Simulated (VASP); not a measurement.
# LaAg (Pm-3m) in VASP: further runs

The runs below take LaAg through relaxation of cell and atoms, with PBEsol.

Everything below comes from runs of VASP 6.6.1. Logs are shortened: lines on timing, memory, paths and dates and some standing lists are left out, and cuts for length are marked.

**1. The cell of the first run**

Symmetry: Pm-3m, No. 221, cubic system. The conventional cell has a = 3.760 Å, b = 3.760 Å, c = 3.760 Å, α = 90.00°, β = 90.00°, γ = 90.00°. La (site symmetry m-3m) has 8 Ag at 3.26 Å and 6 La at 3.76 Å within 4.3 Å. Within 4.3 Å of Ag (site symmetry m-3m) lie 8 La at 3.26 Å and 6 Ag at 3.76 Å.

**2. Relaxation of cell and atoms, PBEsol, target pressure 20 GPa, at which the enthalpy is minimised**

Contents of INCAR:

```
ALGO = Normal
EDIFF = 1E-7
EDIFFG = -0.02
ENCUT = 500
GGA = PS
GGA_COMPAT = F
IBRION = 2
ISIF = 3
ISMEAR = 0
LASPH = T
LCHARG = F
LMAXMIX = 6
LREAL = F
LWAVE = F
NELM = 200
NELMIN = 4
NSW = 80
PREC = Accurate
PSTRESS = 200.0
SIGMA = 0.05
```

Contents of KPOINTS:

```
k-points
0
Gamma
  5 5 5
```

Contents of POSCAR:

```
LaAg
1.0
    3.7600000000      0.0000000000      0.0000000000
    0.0000000000      3.7600000000      0.0000000000
    0.0000000000      0.0000000000      3.7600000000
La Ag
1 1
Direct
    0.5000000000      0.5000000000      0.5000000000
    0.0000000000      0.0000000000      0.0000000000
```

Potentials or basis: VASP PAW PBE potentials, release 64 (La, Ag).

Run with:

```
cat potpaw_PBE.64/La/POTCAR potpaw_PBE.64/Ag/POTCAR > POTCAR
mpirun -np 1 vasp_std > vasp.out
```

OUTCAR:

```text
EDIFF = 1E-7
   EDIFFG = -0.02
   ENCUT = 500
   GGA = PS
   IBRION = 2
   ISIF = 3
   ISMEAR = 0
   LASPH = T
   LREAL = F
   NELM = 200
   NELMIN = 4
   NSW = 80
   PREC = Accurate
   PSTRESS = 200.0

 ion  position               nearest neighbor table
   1  0.500  0.500  0.500-   2 3.26   2 3.26   2 3.26   2 3.26   2 3.26   2 3.26   2 3.26   2 3.26

   2  0.000  0.000  0.000-   1 3.26   1 3.26   1 3.26   1 3.26   1 3.26   1 3.26   1 3.26   1 3.26

  LATTYP: Found a simple cubic cell.
 ALAT       =     3.7600000000

  Lattice vectors:

 A1 = (   3.7600000000,   0.0000000000,   0.0000000000)
 A2 = (   0.0000000000,   3.7600000000,   0.0000000000)
 A3 = (   0.0000000000,   0.0000000000,   3.7600000000)

Analysis of symmetry for initial positions (statically):
=====================================================================
 Subroutine PRICEL returns:
 Original cell was already a primitive cell.

 Routine SETGRP: Setting up the symmetry group for a
 simple cubic supercell.

 Subroutine GETGRP returns: Found 48 space group operations
 (whereof 48 operations were pure point group operations)
 out of a pool of 48 trial point group operations.

The static configuration has the point symmetry O_h .

Analysis of symmetry for dynamics (positions and initial velocities):
=====================================================================
 Subroutine PRICEL returns:
 Original cell was already a primitive cell.

 Routine SETGRP: Setting up the symmetry group for a
 simple cubic supercell.

 Subroutine GETGRP returns: Found 48 space group operations
 (whereof 48 operations were pure point group operations)
 out of a pool of 48 trial point group operations.

The dynamic configuration has the point symmetry O_h .

 Subroutine INISYM returns: Found 48 space group operations
 (whereof 48 operations are pure point group operations),
 and found     1 'primitive' translations

----------------------------------------------------------------------------------------

                                     Primitive cell

  volume of cell :      53.1574

  direct lattice vectors                    reciprocal lattice vectors
     3.760000000  0.000000000  0.000000000     0.265957447  0.000000000  0.000000000
     0.000000000  3.760000000  0.000000000     0.000000000  0.265957447  0.000000000
     0.000000000  0.000000000  3.760000000     0.000000000  0.000000000  0.265957447

  length of vectors
     3.760000000  3.760000000  3.760000000     0.265957447  0.265957447  0.265957447

  position of ions in fractional coordinates (direct lattice)
     0.500000000  0.500000000  0.500000000
     0.000000000  0.000000000  0.000000000

  ion indices of the primitive-cell ions
   primitive index   ion index
                 1           1
                 2           2

----------------------------------------------------------------------------------------

 KPOINTS: k-points

Automatic generation of k-mesh.
 Grid dimensions read from file:
 generate k-points for:    5    5    5

 Generating k-lattice:

  Cartesian coordinates                     Fractional coordinates (reciprocal lattice)
     0.053191489  0.000000000  0.000000000     0.200000000  0.000000000  0.000000000
     0.000000000  0.053191489  0.000000000     0.000000000  0.200000000  0.000000000
     0.000000000  0.000000000  0.053191489     0.000000000  0.000000000  0.200000000

  Length of vectors
     0.053191489  0.053191489  0.053191489

  Shift w.r.t. Gamma in fractional coordinates (k-lattice)
     0.000000000  0.000000000  0.000000000

 Subroutine IBZKPT returns following result:
 ===========================================

 Found     10 irreducible k-points:

 Following reciprocal coordinates:
            Coordinates               Weight
  0.000000  0.000000  0.000000      1.000000
  0.200000  0.000000  0.000000      6.000000
  0.400000  0.000000  0.000000      6.000000
  0.200000  0.200000  0.000000     12.000000
  0.400000  0.200000  0.000000     24.000000
  0.400000  0.400000  0.000000     12.000000
  0.200000  0.200000  0.200000      8.000000
  0.400000  0.200000  0.200000     24.000000
  0.400000  0.400000  0.200000     24.000000
  0.400000  0.400000  0.400000      8.000000
   k-points           NKPTS =     10   k-points in BZ     NKDIM =     10   number of bands    NBANDS=     15
   number of dos      NEDOS =    301   number of ions     NIONS =      2
   total plane-waves  NPLWV =  21952
   dimension x,y,z NGX =    28 NGY =   28 NGZ =   28
   dimension x,y,z NGXF=    56 NGYF=   56 NGZF=   56
   ions per type =               1   1
   NGX,Y,Z   is equivalent  to a cutoff of  12.38, 12.38, 12.38 a.u.
   NGXF,Y,Z  is equivalent  to a cutoff of  24.76, 24.76, 24.76 a.u.
 SYSTEM =  unknown system
   PREC   = accura    normal or accurate (medium, high low for compatibility)
   ISTART =      0    job   : 0-new  1-cont  2-samecut
   ICHARG =      2    charge: 1-file 2-atom 10-const
   ISPIN  =      1    spin polarized calculation?
   LNONCOLLINEAR =      F non collinear calculations
   LSORBIT =      F    spin-orbit coupling
   LASPH  =      T    aspherical Exc in radial PAW
   ENCUT  =  500.0 eV  36.75 Ry    6.06 a.u.   6.86  6.86  6.86*2*pi/ulx,y,z
   NELM   =    200;   NELMIN=  4; NELMDL= -5     # of ELM steps
   EDIFF  = 0.1E-06   stopping-criterion for ELM
   LREAL  =      F    real-space projection
   EDIFFG = -.2E-01   stopping-criterion for IOM
   NSW    =     80    number of steps for IOM
   IBRION =      2    ionic relax: 0-MD 1-quasi-New 2-CG
   NFREE  =      1    steps in history (QN), initial steepest desc. (CG)
   ISIF   =      3    stress and relaxation
   ISYM   =      2    0-nonsym 1-usesym 2-fastsym
   POTIM  = 0.5000    time-step for ionic-motion
   TEBEG  =    0.0;   TEEND  =   0.0 temperature during run
   PSTRESS=  200.0 pullay stress
   NELECT =      22.0000    total number of electrons
   NUPDOWN=      -1.0000    fix difference up-down
   EMIN   =  10.00;   EMAX   =-10.00  energy-range for DOS
   EFERMI =   0.00;   METHOD = LEGACY
   ISMEAR =     0;   SIGMA  =   0.05  broadening in eV -4-tet -1-fermi 0-gaus
   EFERMI_NEDOS =   21; number of points for ismear=-14 and -15
   IALGO  =     38    algorithm
   IMIX   =      4    mixing-type and parameters
     AMIX     =   0.40;   BMIX     =  1.00
     AMIX_MAG =   1.60;   BMIX_MAG =  1.00
  volume/ion in A,a.u.               =      26.58       179.36
  Fermi-wavevector in a.u.,A,eV,Ry     =   1.220004  2.305473 20.251040  1.488409
  Thomas-Fermi vector in A             =   2.355236
   LORBIT       =      0    0 simple, 1 ext, 2 COOP (PROOUT), +10 PAW based schemes
   GGA     = PS    functional components
   LHFCALC =     F    Hartree Fock is set to
   AEXX    =    0.0000 exact exchange contribution
   IVDW    =     0    specifies the selected vdW correction
   LEPSILON=     F    determine dielectric tensor
   LRPA    =     F    only Hartree local field effects (RPA)
 conjugate gradient relaxation of ions
 non-spin polarized calculation
 Gauss-broadening in eV      SIGMA  =   0.05
  energy-cutoff  :      500.00
  volume of cell :       53.16
 maximum number of plane-waves:      1362
 NGX is ok and might be reduce to    28
   NGX = 13   NGY = 13   NGZ = 13

--------------------------------------- Ionic step        1  -------------------------------------------

 number of electron      21.9999986 magnetization

 Free energy of the ion-electron system (eV)
  ---------------------------------------------------
  ext. energy  EPLUGINS =         0.00000000
  ---------------------------------------------------
  free energy    TOTEN  =        -9.08343981 eV

  energy without entropy =       -9.07824550  energy(sigma->0) =       -9.08084265

 E-fermi :   8.2646     XC(G=0): -10.6537

 val. band max:        8.2223519508   @ k =   0.4000   0.4000   0.2000
 cond. band min:       8.2824948655   @ k =   0.4000   0.4000   0.0000
 fundamental gap:      0.0601429147
 Fermi energy:         8.2646366648

 k-point     1 :       0.0000    0.0000    0.0000
  band No.  band energies     occupation
      1     -24.7360      2.00000
      2      -8.0808      2.00000
      3      -8.0808      2.00000
      4      -8.0808      2.00000
      5       2.9189      2.00000
      6       2.9189      2.00000
      7       2.9818      2.00000
      8       3.5786      2.00000
      9       3.5786      2.00000
     10       3.5786      2.00000
     11       8.4418      0.00000
     12       8.4418      0.00000
     13       9.9953      0.00000
     14       9.9955      0.00000
     15       9.9970      0.00000
[... 303 lines left out ...]
  FREE ENERGIE OF THE ION-ELECTRON SYSTEM (eV)
  ---------------------------------------------------
  free  energy   TOTEN  =        -8.5934203571 eV

  energy  without entropy=       -8.5891832196  energy(sigma->0) =       -8.59130179

  enthalpy is  TOTEN    =        -3.2280568516 eV   P V=        5.3653635055

--------------------------------------- Ionic step        5  -------------------------------------------

 number of electron      22.0000001 magnetization

 Free energy of the ion-electron system (eV)
  ---------------------------------------------------
  ext. energy  EPLUGINS =         0.00000000
  ---------------------------------------------------
  free energy    TOTEN  =        -8.56492754 eV

  energy without entropy =       -8.56068794  energy(sigma->0) =       -8.56280774

 E-fermi :  10.9389     XC(G=0): -11.7435

 val. band max:       10.9050007610   @ k =   0.4000   0.4000   0.2000
 cond. band min:      11.1388390440   @ k =   0.0000   0.0000   0.0000
 fundamental gap:      0.2338382830
 Fermi energy:        10.9389336053

 k-point     1 :       0.0000    0.0000    0.0000
  band No.  band energies     occupation
      1     -21.7100      2.00000
      2      -4.8588      2.00000
      3      -4.8588      2.00000
      4      -4.8588      2.00000
      5       4.5126      2.00000
      6       4.5126      2.00000
      7       5.1961      2.00000
      8       5.5798      2.00000
      9       5.5798      2.00000
     10       5.5798      2.00000
     11      11.1388      0.00000
     12      11.1388      0.00000
     13      13.2104      0.00000
     14      13.2104      0.00000
     15      13.2104      0.00000
[... 182 lines left out ...]
 POSITION                                       TOTAL-FORCE (eV/Angst)
 -----------------------------------------------------------------------------------
      1.74828      1.74828      1.74828        -0.000000     -0.000000      0.000000
      0.00000      0.00000      0.00000         0.000000      0.000000      0.000000
 -----------------------------------------------------------------------------------
    total drift:                               -0.000000      0.000000      0.000000

  FREE ENERGIE OF THE ION-ELECTRON SYSTEM (eV)
  ---------------------------------------------------
  free  energy   TOTEN  =        -8.5649275441 eV

  energy  without entropy=       -8.5606879366  energy(sigma->0) =       -8.56280774

  enthalpy is  TOTEN    =        -3.2285840301 eV   P V=        5.3363435140

 reached required accuracy - stopping structural energy minimisation
```

Run time: 59 s. Hardware: 1 thread of Intel Xeon Platinum 8559C (Emerald Rapids), shared host; peak memory 0.17 GiB.

What came out:

```
Free energy                                            : -8.5649 eV
Relaxed volume                                         : 21.37 Å³/atom
Relaxed cell                                           : a = 3.497 Å, b = 3.497 Å, c = 3.497 Å, α = 90.00°, β = 90.00°, γ = 90.00°
Space group after relaxing (to 0.05 Å)                 : Pm-3m (No. 221)
Energy change on relaxing (the enthalpy is what falls) : +259.3 meV/atom
Ionic steps                                            : 5
Pressure after relaxing                                : 20.0 GPa
Band gap on the k mesh                                 : zero (band 11 reaches 11.81 eV, above the bottom of band 12 at 9.19 eV)
```

Step by step:
```tsv
step	energy change (eV)	largest force (eV/Å)	pressure (GPa)	volume (Å³)
1	0.0000	0.0000	-0.35	53.16
2	4.0936	0.0000	91.66	31.19
3	0.3968	0.0000	16.78	43.81
4	0.4900	0.0000	19.27	42.98
5	0.5185	0.0000	20.01	42.75
```

Final structure:
```
La Ag
1.0
     3.49656    0.00000    0.00000
     0.00000    3.49656    0.00000
     0.00000    0.00000    3.49656
La Ag
1 1
Direct
  0.50000 0.50000 0.50000
  0.00000 0.00000 0.00000
```

Levels at points of the mesh, in eV from the Fermi level:
| k point | band 8 | band 9 | band 10 | band 11 | band 12 | band 13 | band 14 | band 15 |
| --- | --- | --- | --- | --- | --- | --- | --- | --- |
| (0.00, 0.00, 0.00) | -5.36 | -5.36 | -5.36 | 0.20 | 0.20 | 2.27 | 2.27 | 2.27 |

Caveat: the cell is relaxed towards a set pressure, so the enthalpy falls and the energy may rise; the volume moved by over 15 % at a fixed basis, so the end points are rough; the PAW data sets were made with another functional, which shifts forces and pressure a little; spin-orbit coupling is left out, which moves the levels of the heavy elements.

**3. Relaxation of cell and atoms, PBEsol, target pressure 30 GPa, at which the enthalpy is minimised**

Contents of INCAR:

```
SYSTEM = LaAg
  PREC = Accurate
  ENCUT = 500
  EDIFF = 1E-7
  ISMEAR = 0
  SIGMA = 0.05
  LREAL = .FALSE.
  LASPH = .TRUE.
  NELM = 200
  ALGO = Normal
  ISIF = 3
  LWAVE = .FALSE.
  LCHARG = .FALSE.
  GGA = PS
  IBRION = 2
  NSW = 80
  EDIFFG = -0.02
  PSTRESS = 300.0
  GGA_COMPAT = .FALSE.
  NELMIN = 4
  LMAXMIX = 6
```

Contents of KPOINTS:

```
Automatic mesh
0
G
  5 5 5
  0 0 0
```

POSCAR is that of step 2.

Potentials or basis: VASP PAW PBE potentials, release 64 (La, Ag).

Run with:

```
cat potpaw_PBE.64/La/POTCAR potpaw_PBE.64/Ag/POTCAR > POTCAR
mpirun -np 1 vasp_std > vasp.out
```

Wall time 49 s (1 thread of Intel Xeon Platinum 8559C (Emerald Rapids), shared host); peak memory 0.18 GiB.

It converged, with:

```
Free energy                                            : -8.1534 eV
Relaxed volume                                         : 20.04 Å³/atom
Relaxed cell                                           : a = 3.422 Å, b = 3.422 Å, c = 3.422 Å, α = 90.00°, β = 90.00°, γ = 90.00°
Space group after relaxing (to 0.05 Å)                 : Pm-3m (No. 221)
Energy change on relaxing (the enthalpy is what falls) : +465.0 meV/atom
Ionic steps                                            : 5
Pressure after relaxing                                : 30.1 GPa
Band gap on the k mesh                                 : zero (band 11 reaches 12.80 eV, above the bottom of band 12 at 9.94 eV)
```

The path:
| step | energy change (eV) | largest force (eV/Å) | pressure (GPa) | volume (Å³) |
| --- | --- | --- | --- | --- |
| 1 | 0.0000 | 0.0000 | -0.35 | 53.16 |
| 2 | 12.5098 | 0.0000 | 280.42 | 23.07 |
| 3 | 0.6552 | 0.0000 | 23.47 | 41.74 |
| 4 | 0.8141 | 0.0000 | 27.32 | 40.74 |
| 5 | 0.9300 | 0.0000 | 30.05 | 40.09 |

Final structure:
```xyz
2
Lattice="3.4225 0.0000 0.0000 0.0000 3.4225 0.0000 0.0000 0.0000 3.4225" Properties=species:S:1:pos:R:3 pbc="T T T"
La    1.7112    1.7112    1.7112
Ag    0.0000    0.0000    0.0000
```

Levels at points of the mesh, in eV from the Fermi level:
```csv
k point,band 8,band 9,band 10,band 11,band 12,band 13,band 14,band 15
"(0.00, 0.00, 0.00)",-5.60,-5.60,-5.60,0.20,0.20,2.39,2.39,2.39
```

Caveat: the cell is relaxed towards a set pressure, so the enthalpy falls and the energy may rise; the volume moved by over 15 % at a fixed basis, so the end points are rough; the PAW data sets were made with another functional, which shifts forces and pressure a little; spin-orbit coupling is left out, which moves the levels of the heavy elements.
